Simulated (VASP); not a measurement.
# CoPdO2: structure and properties in VASP, part 3 of 5

What structure and properties does AM05 + U give CoPdO2, and how near are they to the measured ones? The start is a computed cell from the Materials Project.

VASP 6.6.1, plane waves and PAW; the level of theory is named at each step.

Still holding for the runs below: The cell holds one magnetic atom, so no antiferromagnetic order fits into it.

So far. Step 2 (Magnetic order: ferromagnetic): The run ends ferromagnetic with a largest moment of 2.12 μB, and the mesh shows no gap. Step 6 (Full relaxation (AM05 + U)): It ends with a largest force of 0.009 eV/Å and a pressure of -0.01 GPa. The relaxed cell has a = 2.904, c = 17.713 Å (conventional setting).

## (7) Second relaxation

Level of this step: AM05, DFT+U (Co d 4 eV), spin-polarised from a ferromagnetic start (one magnetic atom a cell); plane waves and PAW (Co, Pd, O) (VASP).

A relaxation keeps the plane waves of the cell it began with, so it is repeated from the new cell, on a basis made for it.

INCAR reads:

```
SYSTEM = CoPdO2
PREC = Accurate
ENCUT = 520
EDIFF = 1E-06
NELM = 100
ISMEAR = 0
SIGMA = 0.05
LREAL = .FALSE.
ALGO = Normal
GGA = AM
NBANDS = 25
ISPIN = 2
MAGMOM = 2 0 0 0
LDAU = .TRUE.
LDAUTYPE = 2
LDAUL = 2 -1 -1
LDAUU = 4 0 0
LDAUJ = 0 0 0
LDAUPRINT = 1
LASPH = .TRUE.
LMAXMIX = 4
LORBIT = 11
LWAVE = .FALSE.
LCHARG = .FALSE.
KPAR = 8
IBRION = 2
NSW = 60
ISIF = 3
EDIFFG = -0.01
```

POSCAR reads:

```
CoPdO2
1.0
    1.4520128731      0.8383200231      5.9041707492
   -1.4520128731      0.8383200231      5.9041707492
    0.0000000000     -1.6766400463      5.9041707492
Co Pd O
1 1 2
Direct
    0.5000000000      0.5000000000      0.5000000000
    0.0000000000      0.0000000000      0.0000000000
    0.8898373176      0.8898373176      0.8898373176
    0.1101626824      0.1101626824      0.1101626824
```

KPOINTS reads:

```
Automatic mesh
0
Gamma
11 11 11
0 0 0
```

Potentials, in the order of the species: Co, Pd and O (PBE family, release 64).

The run is started by

```sh
mpirun -np 8 vasp_std
```

The program printed:

```text
[... set-up lines as in an earlier step ...]
 entering main loop
       N       E                     dE             d eps       ncg     rms          rms(c)
DAV:   1     0.243428064431E+03    0.24343E+03   -0.14725E+04 14624   0.135E+03
DAV:   2    -0.869498825370E+01   -0.25212E+03   -0.22647E+03 15645   0.329E+02
DAV:   3    -0.276230352826E+02   -0.18928E+02   -0.18324E+02 17405   0.102E+02
DAV:   4    -0.278993990061E+02   -0.27636E+00   -0.27598E+00 16963   0.124E+01
DAV:   5    -0.279051920140E+02   -0.57930E-02   -0.57925E-02 18522   0.179E+00    0.338E+01
DAV:   6    -0.336368292199E+02   -0.57316E+01   -0.12846E+02 17933   0.149E+02    0.625E+01
DAV:   7    -0.235871180503E+02    0.10050E+02   -0.32509E+01 18714   0.905E+01    0.154E+01
DAV:   8    -0.237124983261E+02   -0.12538E+00   -0.83985E+00 19554   0.296E+01    0.151E+01
DAV:   9    -0.232775982300E+02    0.43490E+00   -0.70076E+00 20827   0.280E+01    0.723E+00
DAV:  10    -0.234845773905E+02   -0.20698E+00   -0.57967E-01 20102   0.128E+01    0.435E+00
DAV:  11    -0.235557881592E+02   -0.71211E-01   -0.95606E-02 18698   0.281E+00    0.339E+00
DAV:  12    -0.236589070117E+02   -0.10312E+00   -0.89858E-02 18958   0.451E+00    0.187E+00
DAV:  13    -0.237038584039E+02   -0.44951E-01   -0.25510E-02 20508   0.237E+00    0.103E+00
DAV:  14    -0.237192181813E+02   -0.15360E-01   -0.15197E-02 19791   0.171E+00    0.468E-01
DAV:  15    -0.237206358620E+02   -0.14177E-02   -0.28174E-03 19835   0.809E-01    0.259E-01
DAV:  16    -0.237213370403E+02   -0.70118E-03   -0.12374E-03 20843   0.473E-01    0.946E-02
DAV:  17    -0.237214193308E+02   -0.82291E-04   -0.17399E-04 20284   0.208E-01    0.487E-02
DAV:  18    -0.237214525049E+02   -0.33174E-04   -0.62203E-05 20492   0.103E-01    0.352E-02
DAV:  19    -0.237214583001E+02   -0.57952E-05   -0.14987E-05 20553   0.621E-02    0.269E-02
DAV:  20    -0.237214625351E+02   -0.42350E-05   -0.47458E-06 17186   0.364E-02    0.622E-03
DAV:  21    -0.237214631805E+02   -0.64539E-06   -0.85023E-07  8594   0.137E-02
   1 F= -.23721463E+02 E0= -.23720751E+02  d E =-.237215E+02  mag=     1.9921
 curvature:   0.00 expect dE= 0.000E+00 dE for cont linesearch  0.000E+00
 trial: gam= 0.00000 g(F)=  0.812E-05 g(S)=  0.295E-04 ort = 0.000E+00 (trialstep = 0.100E+01)
 search vector abs. value=  0.376E-04
 reached required accuracy - stopping structural energy minimisation
```

The job ended after 5 min (8 MPI ranks of Intel Xeon Platinum 8488C (Sapphire Rapids), shared host; peak memory 4.8 GiB).

From OUTCAR (step 7):

```text
  LATTYP: Found a trigonal (rhomboedric) cell.
 ALAT       =     6.1376179484
 COS(alpha) =     0.8880636280

The static configuration has the point symmetry D_3d.

 Found    146 irreducible k-points:

   ENCUT  =  520.0 eV  38.22 Ry    6.18 a.u.  11.41 11.41 11.41*2*pi/ulx,y,z

   NELECT =      31.0000    total number of electrons

atom =   1  type =  1  l = 2

 onsite density matrix

spin component  1

  0.9374 -0.0000  0.0000  0.0359  0.0000
 -0.0000  0.9305 -0.0000 -0.0000  0.0359
  0.0000 -0.0000  0.9772 -0.0000 -0.0000
  0.0359 -0.0000 -0.0000  0.9305  0.0000
  0.0000  0.0359 -0.0000  0.0000  0.9374

spin component  2

  0.6276 -0.0000 -0.0000  0.3411 -0.0000
 -0.0000  0.6118 -0.0000  0.0000  0.3411
 -0.0000 -0.0000  0.0546  0.0000 -0.0000
  0.3411  0.0000  0.0000  0.6118  0.0000
 -0.0000  0.3411 -0.0000  0.0000  0.6276

 occupancies and eigenvectors

  o =  0.0546  v =  0.0000  0.0000  0.0000  0.0000  0.0000  0.0000  0.0000 -1.0000  0.0000 -0.0000      0.0000  0.0000  0.0000  0.0000  0.0000  0.0000  0.0000  0.0000  0.0000  0.0000
  o =  0.2785  v =  0.0000  0.0000  0.0000  0.0000  0.0000  0.0000  0.7152  0.0000  0.0000 -0.6989      0.0000  0.0000  0.0000  0.0000  0.0000  0.0000  0.0000  0.0000  0.0000  0.0000
  o =  0.2785  v =  0.0000  0.0000  0.0000  0.0000  0.0000  0.6989  0.0000  0.0000 -0.7152  0.0000      0.0000  0.0000  0.0000  0.0000  0.0000  0.0000  0.0000  0.0000  0.0000  0.0000
  o =  0.8979  v =  0.0000  0.7402 -0.0000  0.0000 -0.6724  0.0000  0.0000  0.0000  0.0000  0.0000      0.0000  0.0000  0.0000  0.0000  0.0000  0.0000  0.0000  0.0000  0.0000  0.0000
  o =  0.8979  v =  0.6724  0.0000 -0.0000 -0.7402 -0.0000  0.0000  0.0000  0.0000  0.0000  0.0000      0.0000  0.0000  0.0000  0.0000  0.0000  0.0000  0.0000  0.0000  0.0000  0.0000
  o =  0.9609  v =  0.0000  0.0000  0.0000  0.0000  0.0000  0.0000  0.6989 -0.0000  0.0000  0.7152      0.0000  0.0000  0.0000  0.0000  0.0000  0.0000  0.0000  0.0000  0.0000  0.0000
  o =  0.9609  v =  0.0000  0.0000  0.0000  0.0000  0.0000 -0.7152  0.0000  0.0000 -0.6989  0.0000      0.0000  0.0000  0.0000  0.0000  0.0000  0.0000  0.0000  0.0000  0.0000  0.0000
  o =  0.9700  v =  0.0000 -0.6724 -0.0000  0.0000 -0.7402  0.0000  0.0000  0.0000  0.0000  0.0000      0.0000  0.0000  0.0000  0.0000  0.0000  0.0000  0.0000  0.0000  0.0000  0.0000
  o =  0.9700  v = -0.7402  0.0000 -0.0000 -0.6724 -0.0000  0.0000  0.0000  0.0000  0.0000  0.0000      0.0000  0.0000  0.0000  0.0000  0.0000  0.0000  0.0000  0.0000  0.0000  0.0000
  o =  0.9772  v =  0.0000  0.0000 -1.0000  0.0000  0.0000  0.0000  0.0000  0.0000  0.0000  0.0000      0.0000  0.0000  0.0000  0.0000  0.0000  0.0000  0.0000  0.0000  0.0000  0.0000

 E-fermi :   6.9384

 spin component 1
 k-point     1 :       0.0000    0.0000    0.0000
  band No.  band energies     occupation
    ...
     12       4.5908      1.00000
     13       4.7784      1.00000
     14       4.7784      1.00000
     15       5.0290      1.00000
     16       5.0290      1.00000
     17       8.0090      0.00000
     18       8.0090      0.00000
     19      10.2901      0.00000
     20      13.3080      0.00000
     21      16.0003      0.00000
    ...

 k-point     2 :       0.0909    0.0000   -0.0000
  band No.  band energies     occupation
    ...
     12       4.6254      1.00000
     13       4.6471      1.00000
     14       4.7328      1.00000
     15       4.8557      1.00000
     16       5.2375      1.00000
     17       7.8061      0.00000
     18       7.9210      0.00000
     19      10.4605      0.00000
     20      13.7033      0.00000
     21      16.1877      0.00000
    ...

 k-point     3 :       0.1818    0.0000    0.0000
  band No.  band energies     occupation
    ...
     12       4.4233      1.00000
     13       4.5061      1.00000
     14       4.7052      1.00000
     15       5.0889      1.00000
     16       5.5651      1.00000
     17       7.3448      0.00000
     18       7.6911      0.00000
     19      10.8021      0.00000
     20      14.6651      0.00000
     21      16.6957      0.00000
    ...

 k-point     4 :       0.2727   -0.0000   -0.0000
  band No.  band energies     occupation
    ...
     13       4.8828      1.00000
     14       5.2892      1.00000
     15       5.6003      1.00000
     16       5.8448      1.00000
     17       6.8780      0.95610
     18       7.4097      0.00000
     19      11.0369      0.00000
     20      15.7825      0.00000
     21      17.1745      0.00000
     22      19.8689      0.00000
    ...

  Total        0.0344241      0.0344241     -0.0087997     -0.0000000      0.0000000      0.0000000
  in kB        1.2790343      1.2790343     -0.3269539     -0.0000000      0.0000000      0.0000000
  external PRESSURE =       0.7437049 kB  Pullay stress =       0.0000000 kB

  energy-cutoff  :      520.00
  volume of cell :       43.12
      direct lattice vectors                 reciprocal lattice vectors
     1.452012873  0.838320023  5.904170749     0.344349564  0.198810314  0.056457265
    -1.452012873  0.838320023  5.904170749    -0.344349564  0.198810314  0.056457265
     0.000000000 -1.676640046  5.904170749     0.000000000 -0.397620627  0.056457265

 POSITION                                       TOTAL-FORCE (eV/Angst)
 -----------------------------------------------------------------------------------
      0.00000     -0.00000      8.85626        -0.000000      0.000000      0.000000
      0.00000      0.00000      0.00000         0.000000      0.000000      0.000000
      0.00000     -0.00000     15.76125         0.000000     -0.000000      0.009174
      0.00000     -0.00000      1.95126         0.000000      0.000000     -0.009174
 -----------------------------------------------------------------------------------
    total drift:                               -0.000000     -0.000000     -0.000000

  FREE ENERGIE OF THE ION-ELECTRON SYSTEM (eV)
  ---------------------------------------------------
  free  energy   TOTEN  =       -23.7214631805 eV

  energy  without entropy=      -23.7200396970  energy(sigma->0) =      -23.72075144

 total charge
# of ion       s       p       d       tot
------------------------------------------
    1        0.403   0.590   7.214   8.206
    2        0.472   0.503   8.426   9.401
    3        1.563   3.427   0.000   4.990
    4        1.563   3.427   0.000   4.990
--------------------------------------------------
tot          4.001   7.946  15.640  27.587

[... 5 parts as in an earlier step ...]

[... 11 further parts left out ...]
```

Little changed from the start: no atom moved by 0.005 Å and no cell edge by 0.1 %.

Numbers from this step:

```yaml
fermi_energy: 6.938 eV
pressure: 0.07437 GPa
scf_cycles_over_all_ionic_steps: 21
```

It ends with a largest force of 0.009 eV/Å and a pressure of 0.07 GPa. The volume moved by under 0.01 %: the run met its threshold at the first step.

(Part 3 of 5 ends here.)

[Lines on the potential files, build, host, timing and source positions are cut from VASP's logs without a mark.]

[Logs are printed without paths, hosts, clocks, repeated set-up lines and the standing remarks that a program may print on its own settings, such as how far it seeks lower states.]

[Hosts, paths, dates, database ids (printed as entryN), source tags and the programs' standing remarks are cut or masked in the printed files.]

[A measured line is paired with the nearest computed mode of its activity, which favours agreement.]

[In band tables of VASP the shares of atoms and orbitals are scaled to a sum of 1 inside the atoms' spheres.]
